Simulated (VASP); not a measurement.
# Band-edge properties of CsH, part 3 of 6

The runs below take CsH at its given cell and follow the band edges through several levels. The start is a computed cell from the Materials Project.

VASP 6.6.1, plane waves and PAW; the level of theory is named at each step.

So far, least gap on mesh and path (eV): step 3 (bands on a dense mesh, LDA) 2.27; step 5 (bands with spin-orbit coupling, LDA, spin-orbit coupling) 2.27.

## 7. Dielectric tensor, Born charges and zone-centre modes

This step: LDA; plane waves and PAW (Cs_sv, H) (VASP 6.6.1).

Perturbation theory gives the screening, the Born charges and the zone-centre modes; it wants a tight threshold.

INCAR

```
SYSTEM = CsH
PREC = Accurate
ENCUT = 400
EDIFF = 1E-08
NELM = 100
ISMEAR = 0
SIGMA = 0.02
LREAL = .FALSE.
ALGO = Normal
GGA = CA
NBANDS = 11
LORBIT = 11
LWAVE = .FALSE.
LCHARG = .FALSE.
KPAR = 4
IBRION = 8
LEPSILON = .TRUE.
```

POSCAR

```
CsH
1.0
    3.8184090000      0.0000000000      0.0000000000
    0.0000000000      3.8184090000      0.0000000000
    0.0000000000      0.0000000000      3.8184090000
Cs H
1 1
Direct
    0.0000000000      0.0000000000      0.0000000000
    0.5000000000      0.5000000000      0.5000000000
```

KPOINTS

```
Automatic mesh
0
Gamma
10 10 10
0 0 0
```

PAW data sets: Cs_sv and H (LDA family, release 64).

On the command line:

```sh
$ mpirun -np 4 vasp_std
```

What it wrote:

```text
[... set-up lines as in an earlier step ...]
 entering main loop
       N       E                     dE             d eps       ncg     rms          rms(c)
DAV:   1     0.368367076695E+02    0.36837E+02   -0.37331E+03  1232   0.633E+02
DAV:   2    -0.304175842548E+01   -0.39878E+02   -0.38364E+02  1531   0.113E+02
DAV:   3    -0.558166821359E+01   -0.25399E+01   -0.25365E+01  1475   0.304E+01
DAV:   4    -0.559732828950E+01   -0.15660E-01   -0.15659E-01  1379   0.287E+00
DAV:   5    -0.559738612205E+01   -0.57833E-04   -0.57832E-04  1470   0.180E-01    0.323E+00
DAV:   6    -0.502588591765E+01    0.57150E+00   -0.59033E-01  1360   0.289E+00    0.130E+00
DAV:   7    -0.490087786438E+01    0.12501E+00   -0.49702E-01  1373   0.252E+00    0.503E-01
DAV:   8    -0.490732400784E+01   -0.64461E-02   -0.45737E-02  1325   0.887E-01    0.235E-01
DAV:   9    -0.490357075619E+01    0.37533E-02   -0.72830E-03  1361   0.329E-01    0.359E-02
DAV:  10    -0.490361584092E+01   -0.45085E-04   -0.82960E-04  1331   0.115E-01    0.187E-02
DAV:  11    -0.490361660120E+01   -0.76028E-06   -0.20597E-05  1325   0.174E-02    0.684E-03
DAV:  12    -0.490361524809E+01    0.13531E-05   -0.47892E-06  1435   0.876E-03    0.274E-03
DAV:  13    -0.490361527804E+01   -0.29947E-07   -0.34177E-07  1352   0.267E-03    0.141E-03
DAV:  14    -0.490361526607E+01    0.11969E-07   -0.35676E-08  1328   0.833E-04    0.444E-04
DAV:  15    -0.490361526673E+01   -0.66757E-09   -0.68936E-09   854   0.356E-04
   1 F= -.49036153E+01 E0= -.49036153E+01  d E =-.284450E-31
 Linear response reoptimize wavefunctions to high precision
DAV:   1    -0.490361526673E+01    0.95497E-11   -0.40498E-10   859   0.107E-04
 Linear response G [H, r] |phi>, progress :
  Direction:   1
       N       E                     dE             d eps       ncg     rms
RMM:   1    -0.395586629984E+02   -0.39559E+02    0.20252E+02  2564   0.555E+01
RMM:   2    -0.409633582424E+02   -0.14047E+01   -0.15438E+00  2075   0.762E+00
RMM:   3    -0.409728494559E+02   -0.94912E-02   -0.61235E-02  2134   0.106E+00
RMM:   4    -0.409731662774E+02   -0.31682E-03   -0.35056E-03  2247   0.214E-01
RMM:   5    -0.409731902978E+02   -0.24020E-04   -0.22106E-04  2264   0.427E-02
RMM:   6    -0.409731903959E+02   -0.98113E-07   -0.10946E-05  2061   0.853E-03
RMM:   7    -0.409731903665E+02    0.29375E-07   -0.99512E-07  1912   0.202E-03
RMM:   8    -0.409731903646E+02    0.18887E-08   -0.83796E-08  1816   0.435E-04
 Linear response G [H, r] |phi>, progress :
  Direction:   2
       N       E                     dE             d eps       ncg     rms
RMM:   1    -0.415602413181E+02   -0.41560E+02    0.17310E+02  2517   0.550E+01
RMM:   2    -0.432889947129E+02   -0.17288E+01   -0.16935E+00  2074   0.864E+00
RMM:   3    -0.433192784256E+02   -0.30284E-01   -0.33929E-02  2184   0.980E-01
RMM:   4    -0.433198998320E+02   -0.62141E-03   -0.22201E-03  2308   0.217E-01
RMM:   5    -0.433199604847E+02   -0.60653E-04   -0.70481E-05  2317   0.345E-02
RMM:   6    -0.433199616371E+02   -0.11524E-05   -0.27022E-06  2201   0.660E-03
RMM:   7    -0.433199616849E+02   -0.47791E-07   -0.89156E-08  1930   0.119E-03
RMM:   8    -0.433199616861E+02   -0.11837E-08    0.24820E-08  1875   0.267E-04
 Linear response G [H, r] |phi>, progress :
  Direction:   3
       N       E                     dE             d eps       ncg     rms
RMM:   1    -0.441773529270E+02   -0.44177E+02    0.89716E+01  2432   0.507E+01
RMM:   2    -0.461016698355E+02   -0.19243E+01   -0.12449E+00  2052   0.764E+00
RMM:   3    -0.461451006613E+02   -0.43431E-01   -0.19768E-02  2147   0.806E-01
RMM:   4    -0.461455008994E+02   -0.40024E-03   -0.12353E-03  2214   0.156E-01
RMM:   5    -0.461455365602E+02   -0.35661E-04   -0.43381E-05  2183   0.258E-02
RMM:   6    -0.461455373516E+02   -0.79138E-06   -0.16539E-06  2032   0.529E-03
RMM:   7    -0.461455373999E+02   -0.48336E-07   -0.61754E-08  1699   0.956E-04
RMM:   8    -0.461455374011E+02   -0.11752E-08   -0.59690E-10  1670   0.209E-04
 Linear response to external field (no local field effect), progress :
  Direction:   1
       N       E                     dE             d eps       ncg     rms          rms(c)
RMM:   1    -0.547155418137E+00   -0.54716E+00   -0.15846E+00  2824   0.264E+00
RMM:   2    -0.545395675842E+00    0.17597E-02   -0.14683E-02  2036   0.462E-01
RMM:   3    -0.545357446398E+00    0.38229E-04   -0.10019E-03  2006   0.651E-02
RMM:   4    -0.545366309401E+00   -0.88630E-05   -0.40618E-05  2090   0.101E-02
RMM:   5    -0.545366530589E+00   -0.22119E-06   -0.13423E-06  1740   0.181E-03
RMM:   6    -0.545366525137E+00    0.54522E-08   -0.95986E-08  1409   0.431E-04
 change of polarisation eV/A/(eV/A) component  1 :     1.091     0.225    -0.009
 dielectric tensor                  component  1 :     4.545     0.731    -0.030
 Linear response to external field (no local field effect), progress :
  Direction:   2
       N       E                     dE             d eps       ncg     rms          rms(c)
RMM:   1    -0.484891088046E+00   -0.48489E+00   -0.11796E+00  2827   0.259E+00
RMM:   2    -0.479230834770E+00    0.56603E-02   -0.10072E-02  2009   0.437E-01
RMM:   3    -0.479212072875E+00    0.18762E-04   -0.33031E-04  2000   0.466E-02
RMM:   4    -0.479212907936E+00   -0.83506E-06   -0.59740E-06  2077   0.515E-03
RMM:   5    -0.479212872441E+00    0.35495E-07   -0.26868E-07  1796   0.834E-04
RMM:   6    -0.479212870899E+00    0.15418E-08   -0.12342E-08  1405   0.148E-04
 change of polarisation eV/A/(eV/A) component  2 :     0.225     0.958    -0.233
 dielectric tensor                  component  2 :     0.731     4.115    -0.756
 Linear response to external field (no local field effect), progress :
  Direction:   3
       N       E                     dE             d eps       ncg     rms          rms(c)
RMM:   1    -0.412501418564E+00   -0.41250E+00   -0.95682E-01  2635   0.249E+00
RMM:   2    -0.410918867243E+00    0.15826E-02   -0.77083E-03  1997   0.374E-01
RMM:   3    -0.410922955658E+00   -0.40884E-05   -0.11849E-04  1962   0.320E-02
RMM:   4    -0.410922421550E+00    0.53411E-06   -0.38796E-06  2036   0.405E-03
RMM:   5    -0.410922400576E+00    0.20974E-07   -0.18008E-07  1675   0.641E-04
RMM:   6    -0.410922398768E+00    0.18084E-08   -0.10348E-08  1324   0.121E-04
 change of polarisation eV/A/(eV/A) component  3 :    -0.009    -0.233     0.822
 dielectric tensor                  component  3 :    -0.030    -0.756     3.671
 Linear response to external field, progress :
  Direction:   1
       N       E                     dE             d eps       ncg     rms          rms(c)
RMM:   1    -0.481517029752E+00   -0.48152E+00   -0.12403E+00  6177   0.258E+00
RMM:   2    -0.478515129852E+00    0.30019E-02   -0.10821E-02  4530   0.423E-01    0.934E-01
RMM:   3    -0.457100646955E+00    0.21414E-01   -0.23271E-02  4384   0.778E-01    0.505E-01
RMM:   4    -0.476704293851E+00   -0.19604E-01   -0.18658E-02  4401   0.706E-01    0.123E-01
RMM:   5    -0.488109358278E+00   -0.11405E-01   -0.10288E-03  4369   0.177E-01    0.170E-02
RMM:   6    -0.488270844029E+00   -0.16149E-03   -0.16785E-05  4726   0.212E-02    0.803E-03
RMM:   7    -0.488756989992E+00   -0.48615E-03   -0.18757E-06  4601   0.804E-03    0.698E-04
RMM:   8    -0.488781085079E+00   -0.24095E-04   -0.65965E-08  4841   0.100E-03    0.337E-04
RMM:   9    -0.488771722657E+00    0.93624E-05   -0.64127E-09  4936   0.503E-04    0.503E-05
RMM:  10    -0.488770647184E+00    0.10755E-05   -0.70673E-10  3707   0.633E-05    0.209E-05
RMM:  11    -0.488770306129E+00    0.34105E-06    0.23084E-09  3316   0.604E-05    0.582E-06
 change of polarisation eV/A/(eV/A) component  1 :     0.882     0.059    -0.066
 dielectric tensor                  component  1 :     3.868     0.190    -0.216
 Linear response to external field, progress :
  Direction:   2
       N       E                     dE             d eps       ncg     rms          rms(c)
RMM:   1    -0.481515519875E+00   -0.48152E+00   -0.12403E+00  6181   0.258E+00
RMM:   2    -0.478515160415E+00    0.30004E-02   -0.10822E-02  4530   0.424E-01    0.934E-01
RMM:   3    -0.457100549912E+00    0.21415E-01   -0.23271E-02  4385   0.778E-01    0.505E-01
RMM:   4    -0.476704078871E+00   -0.19604E-01   -0.18657E-02  4400   0.706E-01    0.123E-01
RMM:   5    -0.488109421548E+00   -0.11405E-01   -0.10288E-03  4363   0.177E-01    0.170E-02
RMM:   6    -0.488270787614E+00   -0.16137E-03   -0.16782E-05  4721   0.212E-02    0.803E-03
RMM:   7    -0.488756967891E+00   -0.48618E-03   -0.18761E-06  4594   0.804E-03    0.698E-04
RMM:   8    -0.488781069876E+00   -0.24102E-04   -0.65951E-08  4814   0.100E-03    0.337E-04
RMM:   9    -0.488771700658E+00    0.93692E-05   -0.66114E-09  4950   0.503E-04    0.503E-05
RMM:  10    -0.488770621153E+00    0.10795E-05    0.27251E-10  3700   0.634E-05    0.210E-05
RMM:  11    -0.488770281961E+00    0.33919E-06    0.15574E-08  3323   0.607E-05    0.597E-06
 change of polarisation eV/A/(eV/A) component  2 :     0.058     0.882    -0.066
 dielectric tensor                  component  2 :     0.189     3.868    -0.215
 Linear response to external field, progress :
  Direction:   3
       N       E                     dE             d eps       ncg     rms          rms(c)
RMM:   1    -0.481515363571E+00   -0.48152E+00   -0.12403E+00  6182   0.258E+00
RMM:   2    -0.478515091894E+00    0.30003E-02   -0.10821E-02  4529   0.423E-01    0.934E-01
RMM:   3    -0.457100598996E+00    0.21414E-01   -0.23271E-02  4383   0.778E-01    0.505E-01
RMM:   4    -0.476704213083E+00   -0.19604E-01   -0.18658E-02  4404   0.706E-01    0.123E-01
RMM:   5    -0.488109339803E+00   -0.11405E-01   -0.10288E-03  4369   0.177E-01    0.170E-02
RMM:   6    -0.488270805326E+00   -0.16147E-03   -0.16784E-05  4729   0.212E-02    0.803E-03
RMM:   7    -0.488756951660E+00   -0.48615E-03   -0.18764E-06  4593   0.804E-03    0.698E-04
RMM:   8    -0.488781062806E+00   -0.24111E-04   -0.66469E-08  4826   0.100E-03    0.337E-04
RMM:   9    -0.488771697635E+00    0.93652E-05   -0.81502E-09  4943   0.503E-04    0.502E-05
RMM:  10    -0.488770620741E+00    0.10769E-05   -0.79624E-10  3695   0.632E-05    0.210E-05
RMM:  11    -0.488770282986E+00    0.33775E-06    0.96043E-09  3278   0.605E-05    0.587E-06
 change of polarisation eV/A/(eV/A) component  3 :     0.006    -0.014     0.882
 dielectric tensor                  component  3 :     0.020    -0.045     3.868
 Linear response DOF=           2
 Linear response progress:
  Degree of freedom:   1/  2
       N       E                     dE             d eps       ncg     rms          rms(c)
RMM:   1    -0.165789864273E+00   -0.16579E+00    0.11131E-01  4743   0.193E+00
RMM:   2    -0.167907079005E+00   -0.21172E-02   -0.18639E-03  4367   0.288E-01    0.131E-02
RMM:   3    -0.167872168589E+00    0.34910E-04   -0.31641E-05  4824   0.366E-02    0.562E-03
RMM:   4    -0.167814438286E+00    0.57730E-04   -0.39838E-06  4803   0.124E-02    0.184E-03
RMM:   5    -0.167802999171E+00    0.11439E-04   -0.11362E-07  4864   0.212E-03    0.485E-04
RMM:   6    -0.167800865180E+00    0.21340E-05   -0.84059E-09  4932   0.590E-04    0.794E-05
RMM:   7    -0.167800415230E+00    0.44995E-06   -0.22858E-10  4894   0.741E-05    0.150E-05
RMM:   8    -0.167800303154E+00    0.11208E-06   -0.30216E-11  5127   0.210E-05    0.491E-06
RMM:   9    -0.167800347503E+00   -0.44349E-07    0.13736E-11  4873   0.407E-06    0.492E-07
RMM:  10    -0.167800339616E+00    0.78867E-08    0.60880E-11  3709   0.122E-06    0.170E-07
 first order change of Fermi-energy   0.57510E-03
 force on displaced ion       1 direction 1 :  -0.305  -0.000   0.000
 Born effective charge ion    1 direction 1 :   1.165   0.000   0.000
 Linear response progress:
  Degree of freedom:   2/  2
       N       E                     dE             d eps       ncg     rms          rms(c)
RMM:   1    -0.148294521197E-01   -0.14829E-01   -0.86141E-03  5298   0.292E-01
RMM:   2    -0.145688165182E-01    0.26064E-03   -0.24150E-04  4484   0.494E-02    0.616E-02
RMM:   3    -0.148499138078E-01   -0.28110E-03   -0.51458E-05  4205   0.243E-02    0.354E-02
RMM:   4    -0.154334890049E-01   -0.58358E-03   -0.69471E-05  4167   0.287E-02    0.286E-03
RMM:   5    -0.154616078584E-01   -0.28119E-04   -0.11443E-06  4547   0.540E-03    0.108E-03
RMM:   6    -0.154467317715E-01    0.14876E-04   -0.33085E-08  4362   0.771E-04    0.299E-04
RMM:   7    -0.154509939177E-01   -0.42621E-05   -0.78870E-09  4587   0.468E-04    0.378E-05
RMM:   8    -0.154510983454E-01   -0.10443E-06   -0.14942E-10  4805   0.642E-05    0.630E-06
RMM:   9    -0.154510609653E-01    0.37380E-07   -0.46476E-12  4762   0.115E-05    0.265E-06
RMM:  10    -0.154510385099E-01    0.22455E-07   -0.21472E-12  4343   0.285E-06    0.327E-07
RMM:  11    -0.154510438670E-01   -0.53571E-08   -0.26003E-12  2770   0.841E-07    0.100E-07
 first order change of Fermi-energy   0.25264E-03
 force on displaced ion       2 direction 1 :  -0.298   0.000  -0.000
 Born effective charge ion    2 direction 1 :  -1.164   0.000   0.000
 Born effective charges drift removed
 Linear response finished
```

Wall time 97 s (4 MPI ranks of AMD EPYC 7R43, shared host); peak memory 0.99 GiB.

Parts of OUTCAR (step 7):

```text
   k-points           NKPTS =     56   k-points in BZ     NKDIM =     56   number of bands    NBANDS=     11

   NELECT =      10.0000    total number of electrons

  Total       -0.6890730     -0.6890730     -0.6890730      0.0000000      0.0000000      0.0000000
  in kB      -19.8302634    -19.8302634    -19.8302634      0.0000000      0.0000000      0.0000000
  external PRESSURE =     -19.8302634 kB  Pullay stress =       0.0000000 kB

 MACROSCOPIC STATIC DIELECTRIC TENSOR (including local field effects in DFT)
 ------------------------------------------------------
           3.867929     0.000000     0.000000
          -0.000000     3.867929     0.000000
           0.000000     0.000000     3.867929
 ------------------------------------------------------

 PIEZOELECTRIC TENSOR (including local field effects)  for field in x, y, z        (C/m^2)
          XX          YY          ZZ          XY          YZ          ZX
  --------------------------------------------------------------------------------
  x     0.00000     0.00000     0.00000     0.00000     0.00000     0.00000
  y     0.00000     0.00000     0.00000     0.00000     0.00000     0.00000
  z     0.00000     0.00000     0.00000     0.00000     0.00000     0.00000

 BORN EFFECTIVE CHARGES (including local field effects) (in |e|, cummulative output)
 ---------------------------------------------------------------------------------
 ion    1
    1     1.16450     0.00000     0.00000
    2    -0.00000     1.16450    -0.00000
    3     0.00000     0.00000     1.16450
 ion    2
    1    -1.16450    -0.00000    -0.00000
    2     0.00000    -1.16450     0.00000
    3    -0.00000    -0.00000    -1.16450

 Eigenvectors and eigenvalues of the dynamical matrix
 ----------------------------------------------------

   1 f  =    8.562666 THz    53.800818 2PiTHz  285.619797 cm-1    35.412326 meV
             X         Y         Z           dx          dy          dz
      0.000000  0.000000  0.000000    -0.000000    0.087530   -0.000000
      1.909204  1.909204  1.909204    -0.000000   -0.996162    0.000000

   2 f  =    8.562666 THz    53.800818 2PiTHz  285.619797 cm-1    35.412326 meV
             X         Y         Z           dx          dy          dz
      0.000000  0.000000  0.000000    -0.000000   -0.000000   -0.087530
      1.909204  1.909204  1.909204     0.000000    0.000000    0.996162

   3 f  =    8.562666 THz    53.800818 2PiTHz  285.619797 cm-1    35.412326 meV
             X         Y         Z           dx          dy          dz
      0.000000  0.000000  0.000000     0.087530   -0.000000   -0.000000
      1.909204  1.909204  1.909204    -0.996162    0.000000    0.000000

   4 f/i=    0.009550 THz     0.060002 2PiTHz    0.318540 cm-1     0.039494 meV
             X         Y         Z           dx          dy          dz
      0.000000  0.000000  0.000000    -0.000000   -0.000000   -0.996162
      1.909204  1.909204  1.909204     0.000000    0.000000   -0.087530

   5 f/i=    0.009550 THz     0.060002 2PiTHz    0.318540 cm-1     0.039494 meV
             X         Y         Z           dx          dy          dz
      0.000000  0.000000  0.000000     0.000000   -0.996162    0.000000
      1.909204  1.909204  1.909204     0.000000   -0.087530    0.000000

   6 f/i=    0.009550 THz     0.060002 2PiTHz    0.318540 cm-1     0.039494 meV
             X         Y         Z           dx          dy          dz
      0.000000  0.000000  0.000000    -0.996162   -0.000000   -0.000000
      1.909204  1.909204  1.909204    -0.087530    0.000000    0.000000

 MACROSCOPIC STATIC DIELECTRIC TENSOR IONIC CONTRIBUTION
 ------------------------------------------------------
          14.614900    -0.000000     0.000000
          -0.000000    14.614900     0.000000
           0.000000     0.000000    14.614900
 ------------------------------------------------------

 ELASTIC MODULI CONTR FROM IONIC RELAXATION (kBar)
 Direction    XX          YY          ZZ          XY          YZ          ZX
 --------------------------------------------------------------------------------
 XX           0.0000      0.0000      0.0000      0.0000      0.0000      0.0000
 YY           0.0000      0.0000      0.0000      0.0000      0.0000      0.0000
 ZZ           0.0000      0.0000      0.0000      0.0000      0.0000      0.0000
 XY           0.0000      0.0000      0.0000      0.0000      0.0000      0.0000
 YZ           0.0000      0.0000      0.0000      0.0000      0.0000      0.0000
 ZX           0.0000      0.0000      0.0000      0.0000      0.0000      0.0000
 --------------------------------------------------------------------------------

 PIEZOELECTRIC TENSOR IONIC CONTR  for field in x, y, z        (C/m^2)
          XX          YY          ZZ          XY          YZ          ZX
  --------------------------------------------------------------------------------
  x     0.00000     0.00000     0.00000     0.00000     0.00000     0.00000
  y     0.00000     0.00000     0.00000     0.00000     0.00000     0.00000
  z     0.00000     0.00000     0.00000     0.00000     0.00000     0.00000

[... 8 parts as in an earlier step ...]

[... 3 further parts left out ...]
```

Energies printed during the response cycles are not total energies of the cell. The dielectric response converges more slowly with the mesh than energies do, so tensor and charges may still move on a finer one.

This step gave:

```
bands                     : 11
irreducible k-points      : 56
pressure of the cell      : -1.983 GPa
largest force of the cell : 0 eV/Å
Fermi energy              : 0.8282 eV
least direct gap at k     : 0.5, 0.5, 0.5
```

Electronic dielectric tensor with local fields:

```
3.87 0.00 0.00
0.00 3.87 0.00
0.00 0.00 3.87
```

Ionic part of the static dielectric tensor:

```
14.61  0.00  0.00
 0.00 14.61  0.00
 0.00  0.00 14.61
```

Born effective charge (e), principal values of the symmetric part by kind of site:

| atom | atoms with these values | low | middle | high | mean |
| --- | --- | --- | --- | --- | --- |
| Cs1 | 1 | 1.16 | 1.16 | 1.16 | 1.16 |
| H2 | 1 | -1.16 | -1.16 | -1.16 | -1.16 |

In full for H2:

```
-1.16  0.00  0.00
 0.00 -1.16  0.00
 0.00  0.00 -1.16
```

Lines of the infrared spectrum (strongest = 100):

| position (cm⁻¹) | lines merged | squared mode dipole, relative |
| --- | --- | --- |
| 286 | 3 | 100 |

Transverse limit, no LO-TO splitting. The modes at Γ (shares of kinetic energy by element, %):

| mode | frequency (cm⁻¹) | symmetry | IR | Cs % | H % |
| --- | --- | --- | --- | --- | --- |
| 1 | -0.3 | acoustic | 8.1e-7 | 99 | 1 |
| 2 | -0.3 | acoustic | 8.1e-7 | 99 | 1 |
| 3 | -0.3 | acoustic | 8.1e-7 | 99 | 1 |
| 4 | 285.6 | T1u | 1.4 | 1 | 99 |
| 5 | 285.6 | T1u | 1.4 | 1 | 99 |
| 6 | 285.6 | T1u | 1.4 | 1 | 99 |

Displacements in mode 5 (285.6 cm⁻¹), the largest set to 1:
```
Cs1  0.00  0.00 -0.01
H2   0.00  0.00  1.00
```

[end of part 3 of 6]

[Lines on the potential files, build, host, timing and source positions are cut from VASP's logs without a mark.]

[Logs are printed without paths, hosts, clocks, repeated set-up lines and the standing remarks that a program may print on its own settings, such as how far it seeks lower states.]

[Hosts, paths, dates, database ids (printed as entryN), source tags and the programs' standing remarks are cut or masked in the printed files.]

[In band tables of VASP the shares of atoms and orbitals are scaled to a sum of 1 inside the atoms' spheres.]
